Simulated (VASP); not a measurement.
# Ta4P5 in VASP: notebook

One slab, Ta4P5, is run at these levels: PBE, optB86b-vdW; tasks: work function, electric field gradients.

Program: VASP 6.6.1. These are calculated values, not measurements. Logs are shortened: lines on timing, memory, paths and dates and some standing lists are left out, and cuts for length are marked.

## (1) The cell of the first run

The cell holds a slab with vacuum, 9 atoms: a = 3.320 Å, b = 3.320 Å, c = 28.248 Å, α = 90.00°, β = 90.00°, γ = 120.00°.

## (2) Work function, PBE (the (0 0 1) slab of TaP, cut from the database cell, not relaxed)

INCAR reads:

```
ALGO = Fast ; DIPOL = 0.5 0.5 0.500
EDIFF = 1E-6 ; ENCUT = 520
GGA = PE ; IDIPOL = 3
ISIF = 2 ; ISMEAR = 0
LASPH = T ; LCHARG = T
LDIPOL = T ; LELF = T
LREAL = F ; LVACPOTAV = T
LVHAR = T ; LWAVE = F
NELM = 100 ; PREC = Accurate
SIGMA = 0.05
```

KPOINTS reads:

```
k-points
0
Gamma
  9 9 1
```

POSCAR reads:

```
Ta4P5
1.0
    3.3203021954      0.0000000000      0.0000000000
   -1.6601510977      2.8754660495      0.0000000000
    0.0000000000      0.0000000000     28.2480438000
P Ta
5 4
Direct
    0.0000000000      0.0000000000      0.2655051108
    0.0000000000      0.0000000000      0.3827525554
    0.0000000000      0.0000000000      0.5000000000
    0.0000000000      0.0000000000      0.6172474446
    0.0000000000      0.0000000000      0.7344948892
    0.6666666700      0.3333333400      0.3241288331
    0.6666666700      0.3333333400      0.4413762777
    0.6666666700      0.3333333400      0.5586237223
    0.6666666700      0.3333333400      0.6758711669
```

Potentials or basis: VASP PAW PBE potentials, release 64 (P, Ta_pv).

Run with:

```bash
$ cat potpaw_PBE.64/P/POTCAR potpaw_PBE.64/Ta_pv/POTCAR > POTCAR
$ mpirun -np 1 vasp_std > vasp.out
```

OUTCAR:

```text
EDIFF = 1E-6
   ENCUT = 520
   GGA = PE
   ISIF = 2
   ISMEAR = 0
   LASPH = T
   LREAL = F
   NELM = 100
   PREC = Accurate

 ion  position               nearest neighbor table
   1  0.000  0.000  0.266-   6 2.53   6 2.53   6 2.53
   2  0.000  0.000  0.383-   7 2.53   6 2.53   7 2.53   7 2.53   6 2.53   6 2.53
   3  0.000  0.000  0.500-   7 2.53   8 2.53   7 2.53   8 2.53   7 2.53   8 2.53
   4  0.000  0.000  0.617-   8 2.53   9 2.53   8 2.53   8 2.53   9 2.53   9 2.53
   5  0.000  0.000  0.734-   9 2.53   9 2.53   9 2.53
   6  0.667  0.333  0.324-   1 2.53   2 2.53   1 2.53   1 2.53   2 2.53   2 2.53   7 3.31
   7  0.667  0.333  0.441-   2 2.53   3 2.53   2 2.53   3 2.53   2 2.53   3 2.53   8 3.31   6 3.31

   8  0.667  0.333  0.559-   3 2.53   4 2.53   3 2.53   4 2.53   3 2.53   4 2.53   7 3.31   9 3.31

   9  0.667  0.333  0.676-   5 2.53   4 2.53   5 2.53   5 2.53   4 2.53   4 2.53   8 3.31

  LATTYP: Found a hexagonal cell.
 ALAT       =     3.3203021954
 C/A-ratio  =     8.5076725363

  Lattice vectors:

 A1 = (   3.3203021954,   0.0000000000,   0.0000000000)
 A2 = (  -1.6601510977,   2.8754660495,   0.0000000000)
 A3 = (   0.0000000000,   0.0000000000,  28.2480438000)

Analysis of symmetry for initial positions (statically):
=====================================================================
 Subroutine PRICEL returns:
 Original cell was already a primitive cell.

 Routine SETGRP: Setting up the symmetry group for a
 hexagonal supercell.

 Subroutine GETGRP returns: Found 12 space group operations
 (whereof 12 operations were pure point group operations)
 out of a pool of 24 trial point group operations.

The static configuration has the point symmetry D_3h.

Analysis of symmetry for dynamics (positions and initial velocities):
=====================================================================
 Subroutine PRICEL returns:
 Original cell was already a primitive cell.

 Routine SETGRP: Setting up the symmetry group for a
 hexagonal supercell.

 Subroutine GETGRP returns: Found 12 space group operations
 (whereof 12 operations were pure point group operations)
 out of a pool of 24 trial point group operations.

The dynamic configuration has the point symmetry D_3h.

 Subroutine INISYM returns: Found 12 space group operations
 (whereof 12 operations are pure point group operations),
 and found     1 'primitive' translations

----------------------------------------------------------------------------------------

                                     Primitive cell

  volume of cell :     269.6958

  direct lattice vectors                    reciprocal lattice vectors
     3.320302195  0.000000000  0.000000000     0.301177405  0.173884856  0.000000000
    -1.660151098  2.875466049  0.000000000     0.000000000  0.347769712  0.000000000
     0.000000000  0.000000000 28.248043800     0.000000000  0.000000000  0.035400681

  length of vectors
     3.320302195  3.320302195 28.248043800     0.347769712  0.347769712  0.035400681

  position of ions in fractional coordinates (direct lattice)
     0.000000000  0.000000000  0.265505111
     0.000000000  0.000000000  0.382752555
     0.000000000  0.000000000  0.500000000
     0.000000000  0.000000000  0.617247445
     0.000000000  0.000000000  0.734494889
     0.666666670  0.333333340  0.324128833
     0.666666670  0.333333340  0.441376278
     0.666666670  0.333333340  0.558623722
     0.666666670  0.333333340  0.675871167

  ion indices of the primitive-cell ions
   primitive index   ion index
                 1           1
                 2           2
                 3           3
                 4           4
                 5           5
                 6           6
                 7           7
                 8           8
                 9           9

----------------------------------------------------------------------------------------

 KPOINTS: k-points

Automatic generation of k-mesh.
 Grid dimensions read from file:
 generate k-points for:    9    9    1

 Generating k-lattice:

  Cartesian coordinates                     Fractional coordinates (reciprocal lattice)
     0.033464156  0.019320540  0.000000000     0.111111111 -0.000000000  0.000000000
     0.000000000  0.038641079  0.000000000     0.000000000  0.111111111  0.000000000
     0.000000000  0.000000000  0.035400681     0.000000000  0.000000000  1.000000000

  Length of vectors
     0.038641079  0.038641079  0.035400681

  Shift w.r.t. Gamma in fractional coordinates (k-lattice)
     0.000000000  0.000000000  0.000000000

 Subroutine IBZKPT returns following result:
 ===========================================

 Found     12 irreducible k-points:

 Following reciprocal coordinates:
            Coordinates               Weight
  0.000000  0.000000  0.000000      1.000000
  0.111111 -0.000000  0.000000      6.000000
  0.222222  0.000000  0.000000      6.000000
  0.333333  0.000000  0.000000      6.000000
  0.444444  0.000000  0.000000      6.000000
  0.111111  0.111111  0.000000      6.000000
  0.222222  0.111111  0.000000     12.000000
  0.333333  0.111111  0.000000     12.000000
  0.444444  0.111111  0.000000      6.000000
  0.222222  0.222222  0.000000      6.000000
  0.333333  0.222222  0.000000     12.000000
  0.333333  0.333333  0.000000      2.000000
   k-points           NKPTS =     12   k-points in BZ     NKDIM =     12   number of bands    NBANDS=     41
   number of dos      NEDOS =    301   number of ions     NIONS =      9
   total plane-waves  NPLWV = 164640
   dimension x,y,z NGX =    28 NGY =   28 NGZ =  210
   dimension x,y,z NGXF=    56 NGYF=   56 NGZF=  420
   ions per type =               5   4
   NGX,Y,Z   is equivalent  to a cutoff of  14.02, 14.02, 12.36 a.u.
   NGXF,Y,Z  is equivalent  to a cutoff of  28.04, 28.04, 24.72 a.u.
 SYSTEM =  unknown system
   PREC   = accura    normal or accurate (medium, high low for compatibility)
   ISTART =      0    job   : 0-new  1-cont  2-samecut
   ICHARG =      2    charge: 1-file 2-atom 10-const
   ISPIN  =      1    spin polarized calculation?
   LNONCOLLINEAR =      F non collinear calculations
   LSORBIT =      F    spin-orbit coupling
   LASPH  =      T    aspherical Exc in radial PAW
   ENCUT  =  520.0 eV  38.22 Ry    6.18 a.u.   6.17  6.17 52.52*2*pi/ulx,y,z
   NELM   =    100;   NELMIN=  2; NELMDL= -5     # of ELM steps
   EDIFF  = 0.1E-05   stopping-criterion for ELM
   LREAL  =      F    real-space projection
   EDIFFG = 0.1E-04   stopping-criterion for IOM
   NSW    =      0    number of steps for IOM
   IBRION =     -1    ionic relax: 0-MD 1-quasi-New 2-CG
   NFREE  =      0    steps in history (QN), initial steepest desc. (CG)
   ISIF   =      2    stress and relaxation
   ISYM   =      2    0-nonsym 1-usesym 2-fastsym
   POTIM  = 0.5000    time-step for ionic-motion
   TEBEG  =    0.0;   TEEND  =   0.0 temperature during run
   PSTRESS=    0.0 pullay stress
   NELECT =      69.0000    total number of electrons
   NUPDOWN=      -1.0000    fix difference up-down
   EMIN   =  10.00;   EMAX   =-10.00  energy-range for DOS
   EFERMI =   0.00;   METHOD = LEGACY
   ISMEAR =     0;   SIGMA  =   0.05  broadening in eV -4-tet -1-fermi 0-gaus
   EFERMI_NEDOS =   21; number of points for ismear=-14 and -15
   IALGO  =     68    algorithm
   IMIX   =      4    mixing-type and parameters
     AMIX     =   0.40;   BMIX     =  1.00
     AMIX_MAG =   1.60;   BMIX_MAG =  1.00
  volume/ion in A,a.u.               =      29.97       202.22
  Fermi-wavevector in a.u.,A,eV,Ry     =   1.039281  1.963957 14.695729  1.080106
  Thomas-Fermi vector in A             =   2.173804
   LORBIT       =      0    0 simple, 1 ext, 2 COOP (PROOUT), +10 PAW based schemes
   GGA     = PE    functional components
   LHFCALC =     F    Hartree Fock is set to
   AEXX    =    0.0000 exact exchange contribution
   IVDW    =     0    specifies the selected vdW correction
   LEPSILON=     F    determine dielectric tensor
   LRPA    =     F    only Hartree local field effects (RPA)
 non-spin polarized calculation
 RMM-DIIS sequential band-by-band and
 Gauss-broadening in eV      SIGMA  =   0.05
  energy-cutoff  :      520.00
  volume of cell :      269.70
 maximum number of plane-waves:      7302
 NGX is ok and might be reduce to    28
   NGX = 13   NGY = 13   NGZ =105

 number of electron      69.0000005 magnetization

 dipolmoment           0.000000      0.000000     -0.000000 electrons x Angstroem

 Free energy of the ion-electron system (eV)
  ---------------------------------------------------
  ext. energy  EPLUGINS =         0.00000000
  ---------------------------------------------------
  free energy    TOTEN  =       -79.30297058 eV

  energy without entropy =      -79.29613756  energy(sigma->0) =      -79.29955407

 E-fermi :   1.3321     XC(G=0):  -6.9680

 val. band max:        1.2794655290   @ k =   0.3333   0.1111   0.0000
 cond. band min:       1.3402222705   @ k =   0.4444   0.0000   0.0000
 fundamental gap:      0.0607567415
 Fermi energy:         1.3321435342

 k-point     1 :       0.0000    0.0000    0.0000
  band No.  band energies     occupation
      1     -33.1392      2.00000
      2     -33.0267      2.00000
      3     -32.8585      2.00000
      4     -32.8472      2.00000
      5     -32.8346      2.00000
      6     -32.8346      2.00000
[... 33 lines left out ...]
     40       3.1739      0.00000
     41       3.1785      0.00000

 k-point     2 :       0.1111   -0.0000    0.0000
  band No.  band energies     occupation
      1     -33.1318      2.00000
      2     -33.0205      2.00000
      3     -32.8718      2.00000
      4     -32.8597      2.00000
      5     -32.8521      2.00000
      6     -32.8431      2.00000
[... 33 lines left out ...]
     40       3.4683      0.00000
     41       3.7303      0.00000

 k-point     3 :       0.2222    0.0000    0.0000
  band No.  band energies     occupation
      1     -33.1131      2.00000
      2     -33.0049      2.00000
      3     -32.9635      2.00000
      4     -32.9488      2.00000
      5     -32.8646      2.00000
      6     -32.8535      2.00000
[... 33 lines left out ...]
     40       4.1162      0.00000
     41       4.2806      0.00000

 k-point     4 :       0.3333    0.0000    0.0000
  band No.  band energies     occupation
      1     -33.0918      2.00000
      2     -33.0660      2.00000
      3     -33.0491      2.00000
      4     -32.9862      2.00000
      5     -32.8972      2.00000
      6     -32.8971      2.00000
[... 297 lines left out ...]
     40       4.1355      0.00000
     41       4.7269      0.00000

 k-point    11 :       0.3333    0.2222    0.0000
  band No.  band energies     occupation
      1     -33.0955      2.00000
      2     -33.0775      2.00000
      3     -33.0714      2.00000
      4     -32.9792      2.00000
      5     -32.9695      2.00000
      6     -32.9653      2.00000
[... 33 lines left out ...]
     40       4.3858      0.00000
     41       5.0237      0.00000

 k-point    12 :       0.3333    0.3333    0.0000
  band No.  band energies     occupation
      1     -33.0677      2.00000
      2     -33.0636      2.00000
      3     -33.0455      2.00000
      4     -33.0334      2.00000
      5     -33.0191      2.00000
      6     -32.9663      2.00000
[... 33 lines left out ...]
     40       4.2136      0.00000
     41       4.4152      0.00000

------------------------ aborting loop because EDIFF is reached ----------------------------------------

  FORCE on cell =-STRESS in cart. coord.  units (eV):
  Direction    XX          YY          ZZ          XY          YZ          ZX
  --------------------------------------------------------------------------------------
  -------------------------------------------------------------------------------------
  Total        0.6700478      0.6700478      1.3831340      0.0000000      0.0000000      0.0000000
  in kB        3.9805411      3.9805411      8.2167603      0.0000000      0.0000000      0.0000000
  external PRESSURE =       5.3926142 kB  Pullay stress =       0.0000000 kB

 VOLUME and BASIS-vectors are now :
 -----------------------------------------------------------------------------
  energy-cutoff  :      520.00
  volume of cell :      269.70
      direct lattice vectors                 reciprocal lattice vectors
     3.320302195  0.000000000  0.000000000     0.301177405  0.173884856  0.000000000
    -1.660151098  2.875466049  0.000000000     0.000000000  0.347769712  0.000000000
     0.000000000  0.000000000 28.248043800     0.000000000  0.000000000  0.035400681

 POSITION                                       TOTAL-FORCE (eV/Angst)
 -----------------------------------------------------------------------------------
      0.00000      0.00000      7.50000        -0.000000      0.000000      1.244272
      0.00000      0.00000     10.81201        -0.000000      0.000000      0.566312
      0.00000      0.00000     14.12402        -0.000000     -0.000000     -0.000000
      0.00000      0.00000     17.43603        -0.000000      0.000000     -0.566312
      0.00000      0.00000     20.74804        -0.000000      0.000000     -1.244272
      1.66015      0.95849      9.15601         0.000000     -0.000000     -2.193836
      1.66015      0.95849     12.46802         0.000000      0.000000      0.039991
      1.66015      0.95849     15.78003        -0.000000     -0.000000     -0.039991
      1.66015      0.95849     19.09204         0.000000     -0.000000      2.193836
 -----------------------------------------------------------------------------------
    total drift:                                0.000000     -0.000023     -0.000000

  FREE ENERGIE OF THE ION-ELECTRON SYSTEM (eV)
  ---------------------------------------------------
  free  energy   TOTEN  =       -79.3029705801 eV

  energy  without entropy=      -79.2961375576  energy(sigma->0) =      -79.29955407

 vacuum level on the upper side and lower side of the slab         6.845         6.845
```

It took 4.3 min on 1 thread of Intel Xeon Platinum 8488C (Sapphire Rapids), shared host; peak memory 0.45 GiB.

Results:

* Free energy: -79.3030 eV
* Largest force: 2.194 eV/Å
* Band gap on the k mesh: none (metal or under the smearing width)
* Work function of the upper face: 5.51 eV
* Work function of the lower face: 5.51 eV

Forces on the atoms (eV/Å):
```
P    0.000  0.000  1.244
P    0.000  0.000  0.566
P    0.000  0.000  0.000
P    0.000  0.000 -0.566
P    0.000  0.000 -1.244
Ta   0.000  0.000 -2.194
Ta   0.000  0.000  0.040
Ta   0.000  0.000 -0.040
Ta   0.000  0.000  2.194
```

Spin-orbit coupling is left out, which matters for the levels of Ta.

[end of part 1 of 2]
